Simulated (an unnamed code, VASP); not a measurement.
# ZrSeS: VASP beside the unnamed code, part 2 of 2

Aim: how closely do two programs agree when they are given the same cell, functional and k mesh? Of the first pair: The structure shown is the start of the unnamed-code relaxation below; VASP solves that cell, so the two are compared at the walk's first step.

VASP 6.6.1 and the unnamed code.

So far: Starting point; the unnamed code: relaxation, PBE; VASP: single point, PBE, start cell, pair 1.

### 3. VASP: single point, PBE, start cell, pair 1 (continued)

Level of this step: PBE; plane waves and PAW (Zr_sv, Se, S) (VASP).

Numbers of over 12 decimals in the logs are rounded to 6 here.

OUTCAR, selected parts (step 3):

```text
ion  position               nearest neighbor table
   1  0.000  0.000  0.312-   3 2.50   3 2.50   3 2.50   2 2.66   2 2.66   2 2.66
   2  0.667  0.333  0.368-   1 2.66   1 2.66   1 2.66
   3  0.333  0.667  0.266-   1 2.50   1 2.50   1 2.50

  LATTYP: Found a hexagonal cell.
 ALAT       =     3.6105840000
 C/A-ratio  =     8.2660918566

 Subroutine GETGRP returns: Found  6 space group operations
 (whereof  6 operations were pure point group operations)

The static configuration has the point symmetry C_3v.

 Found      8 irreducible k-points:

   k-points           NKPTS =      8   k-points in BZ     NKDIM =      8   number of bands    NBANDS=     18

   dimension x,y,z NGX =    24 NGY =   24 NGZ =  196
   dimension x,y,z NGXF=    48 NGYF=   48 NGZF=  392

   ENCUT  =  400.0 eV  29.40 Ry    5.42 a.u.   5.89  5.89 48.67*2*pi/ulx,y,z

   NELECT =      24.0000    total number of electrons

 k-points in reciprocal lattice and weights: Automatic mesh
   0.00000000  0.00000000  0.00000000       0.020
   0.14285714 -0.00000000  0.00000000       0.122
   0.28571429 -0.00000000  0.00000000       0.122
   0.42857143 -0.00000000  0.00000000       0.122
   0.14285714  0.14285714  0.00000000       0.122
   0.28571429  0.14285714  0.00000000       0.245
   0.42857143  0.14285714  0.00000000       0.122
   0.28571429  0.28571429  0.00000000       0.122

 dipolmoment           0.000000      0.000000      0.008353 electrons x Angstroem

 average (electrostatic) potential at core
       1 -87.4693       2 -60.8401       3 -94.5178

 E-fermi :  -3.1582

 k-point     1 :       0.0000    0.0000    0.0000
  band No.  band energies     occupation
    ...
      8      -6.4887      2.00000
      9      -6.4887      2.00000
     10      -4.8598      2.00000
     11      -3.3610      1.96598
     12      -3.3610      1.96598
     13      -2.2043      0.00000
     14      -2.2043      0.00000
     15      -1.4643      0.00000
     16       1.4251      0.00000
     17       1.5013      0.00000
    ...

 k-point     2 :       0.1429   -0.0000    0.0000
  band No.  band energies     occupation
    ...
      8      -6.9447      2.00000
      9      -6.3889      2.00000
     10      -4.8396      2.00000
     11      -4.3534      2.00000
     12      -3.9529      2.00000
     13      -2.1865      0.00000
     14      -1.4985      0.00000
     15      -1.0918      0.00000
     16       0.6909      0.00000
     17       1.3903      0.00000
    ...

 k-point     3 :       0.2857   -0.0000    0.0000
  band No.  band energies     occupation
    ...
      8      -6.9391      2.00000
      9      -6.3956      2.00000
     10      -6.2855      2.00000
     11      -4.5153      2.00000
     12      -4.4198      2.00000
     13      -2.6231      0.00005
     14      -0.7756      0.00000
     15      -0.6042      0.00000
     16       1.0160      0.00000
     17       1.5172      0.00000
    ...

  Total        3.6862654      3.6862643      2.1323193      0.0000000      0.0000000      0.0000000
  in kB       17.5280672     17.5280620     10.1391060      0.0000000      0.0000000      0.0000000
  external PRESSURE =      15.0650784 kB  Pullay stress =       0.0000000 kB

  energy-cutoff  :      400.00
  volume of cell :      336.95
      direct lattice vectors                 reciprocal lattice vectors
     3.610584000  0.000000000  0.000000000     0.276963505  0.159904978  0.000000000
    -1.805292000  3.126857000  0.000000000     0.000000000  0.319809956  0.000000000
     0.000000000  0.000000000 29.845419000     0.000000000  0.000000000  0.033505980

 POSITION                                       TOTAL-FORCE (eV/Angst)
 -----------------------------------------------------------------------------------
      0.00000      0.00000      9.32556        -0.000000     -0.000000      0.239048
      1.80529      1.04229     10.97151        -0.000000     -0.000000      0.612144
     -0.00000      2.08457      7.94880         0.000000      0.000000     -0.851192
 -----------------------------------------------------------------------------------
    total drift:                               -0.000000      0.000001     -0.000120

  FREE ENERGIE OF THE ION-ELECTRON SYSTEM (eV)
  ---------------------------------------------------
  free  energy   TOTEN  =       -20.3781900182 eV

  energy  without entropy=      -20.3774081746  energy(sigma->0) =      -20.37779910

 vacuum level on the upper side and lower side of the slab         2.256         2.123

 total charge
# of ion       s       p       d       tot
------------------------------------------
    1        2.179   6.030   1.531   9.741
    2        1.466   2.417   0.032   3.915
    3        1.345   2.450   0.000   3.795
--------------------------------------------------
tot          4.991  10.896   1.563  17.450

[... 3 further parts left out ...]
```

### 4. Differences

Known differences besides the potentials themselves: the unnamed code cuts the interaction across the vacuum, VASP repeats the sheet with a dipole correction (LDIPOL); the data sets hold 34 valence electrons in the unnamed code (on its default PAW (the set named soft_2) files) and 24 in VASP; the cutoff is 420 eV in the unnamed code and 400 eV in VASP. Total energies have different zeros and are not compared.

Forces (eV/Å; atoms numbered as in POSCAR):

| atom | unnamed code x, y, z | VASP x, y, z |
| --- | --- | --- |
| Zr1 | 0.000, 0.000, 0.247 | 0.000, 0.000, 0.239 |
| Se2 | 0.000, 0.000, 0.590 | 0.000, 0.000, 0.612 |
| S3 | 0.000, 0.000, -0.837 | 0.000, 0.000, -0.851 |

The forces differ by 9.0 meV/Å r.m.s., which is 2.5 % of the r.m.s. force of 0.358 eV/Å (both taken over all components). Where the cell holds vacuum, a pressure given here is an average over it and none of the material.

### 5. The unnamed code: relaxation, PBE

This run makes the geometry at which the two programs are then compared.

The structure compared here is the end of the unnamed-code relaxation.

This is the run of step 2 again, met here at its other cell.

### 6. VASP: single point, PBE, relaxed cell, pair 2

The same cell, functional, mesh and smearing now go to VASP, with its own data sets.

Contents of INCAR:

```
SYSTEM = ZrSeS
PREC = Accurate
ENCUT = 400
EDIFF = 1E-06
NELM = 120
ISMEAR = -1
SIGMA = 0.05
LREAL = .FALSE.
ALGO = Normal
GGA = PE
NBANDS = 18
LASPH = .TRUE.
LORBIT = 11
LWAVE = .FALSE.
LCHARG = .FALSE.
ISIF = 2
LDIPOL = .TRUE.
IDIPOL = 3
DIPOL = 0.5 0.5 0.315
LVHAR = .TRUE.
GGA_COMPAT = .FALSE.
EFERMI = MIDGAP
NELMDL = -8
```

Contents of POSCAR:

```
ZrSeS
1.0
    3.7438410227      0.0000000030      0.0000000000
   -1.8719205140      3.2422614319      0.0000000000
    0.0000000000      0.0000000000     29.8454194373
Zr Se S
1 1 1
Direct
    0.0000000000      0.0000000000      0.3126678172
    0.6666666667      0.3333333333      0.3675145196
    0.3333333333      0.6666666667      0.2662230562
```

Contents of KPOINTS:

```
Automatic mesh
0
Gamma
7 7 1
0 0 0
```

Potentials, in the order of the species: Zr_sv, Se and S (PBE family, release 64).

Launch:

```console
$ mpirun -np 1 vasp_std
```

The program printed:

```text
[... set-up lines as in an earlier step ...]
 entering main loop
       N       E                     dE             d eps       ncg     rms          rms(c)
DAV:   1     0.137277457043E+03    0.13728E+03   -0.91343E+03   384   0.786E+02
DAV:   2    -0.434973497755E+01   -0.14163E+03   -0.13913E+03   382   0.190E+02
DAV:   3    -0.221222714303E+02   -0.17773E+02   -0.17728E+02   532   0.602E+01
DAV:   4    -0.224516962918E+02   -0.32942E+00   -0.32889E+00   416   0.895E+00
[...]
DAV:  24    -0.205130120194E+02   -0.21497E-05   -0.34495E-08   272   0.584E-04    0.215E-04
DAV:  25    -0.205130156033E+02   -0.35839E-05   -0.11633E-07   272   0.786E-04    0.307E-04
DAV:  26    -0.205130160086E+02   -0.40530E-06   -0.59609E-09   232   0.281E-04
   1 F= -.20513016E+02 E0= -.20512988E+02  d E =-.557425E-04
```

OUTCAR, selected parts (step 6):

```text
  Total       -0.0031751     -0.0031751      0.0012584      0.0000000     -0.0000000      0.0000000
  in kB       -0.0140420     -0.0140420      0.0055655      0.0000000     -0.0000000      0.0000000
  external PRESSURE =      -0.0075062 kB  Pullay stress =       0.0000000 kB

 POSITION                                       TOTAL-FORCE (eV/Angst)
 -----------------------------------------------------------------------------------
      0.00000      0.00000      9.33170         0.000000      0.000000      0.000188
      1.87192      1.08075     10.96862        -0.000000     -0.000000      0.014800
     -0.00000      2.16151      7.94554         0.000000      0.000000     -0.014988
 -----------------------------------------------------------------------------------
    total drift:                               -0.000000      0.000000      0.000104

  FREE ENERGIE OF THE ION-ELECTRON SYSTEM (eV)
  ---------------------------------------------------
  free  energy   TOTEN  =       -20.5130160086 eV

  energy  without entropy=      -20.5129602661  energy(sigma->0) =      -20.51298814

[... 1 part as in an earlier step ...]

[... 2 further parts left out ...]
[key lines of the parts left out:]
E-fermi :  -3.4341
```

### 7. Differences

What differs besides the data sets and the points named for the pairs above, as far as they apply: the data sets hold 34 valence electrons in the unnamed code (on its default PAW (the set named soft_2) files) and 24 in VASP. Total energies have different zeros and are not compared.

Both answers:

| quantity | unnamed code | VASP | difference |
| --- | --- | --- | --- |
| gap on the k mesh (eV) | 0.773 | 0.771 | +0.002 |

The largest component of a force difference here is 17 meV/Å. A gap on the mesh is an upper bound, since the band edges may lie between its points. Where the cell holds vacuum, a pressure given here is an average over it and none of the material.

### 8. Outcome

* r.m.s. force difference (single point, PBE, start cell, pair 1): 2.5 % of the r.m.s. force
* difference in gap on the k mesh (single point, PBE, relaxed cell, pair 2): 0.0021 eV
* r.m.s. force difference (single point, PBE, relaxed cell, pair 2): 7.2 meV/Å

What this shows: The r.m.s. force difference is 2.5 % of the r.m.s. force (single point, PBE, start cell, pair 1), within the 3 % picked in this series as the mark of a large difference. The data sets hold unlike numbers of valence electrons (34 in the unnamed code and 24 in VASP), so part of the differences may come from the potentials. Such differences can come from data sets, numerical settings and the points named under the comparisons, not from the functional's error against experiment.

[Lines on the potential files, build, host, timing and source positions are cut from VASP's logs without a mark.]

[Logs are printed without paths, hosts, clocks, repeated set-up lines and the standing remarks that a program may print on its own settings, such as how far it seeks lower states.]

[Hosts, paths, dates, database ids (printed as entryN), source tags and the programs' standing remarks are cut or masked in the printed files.]

[VASP runs that did not converge can be left out without a line of their own.]
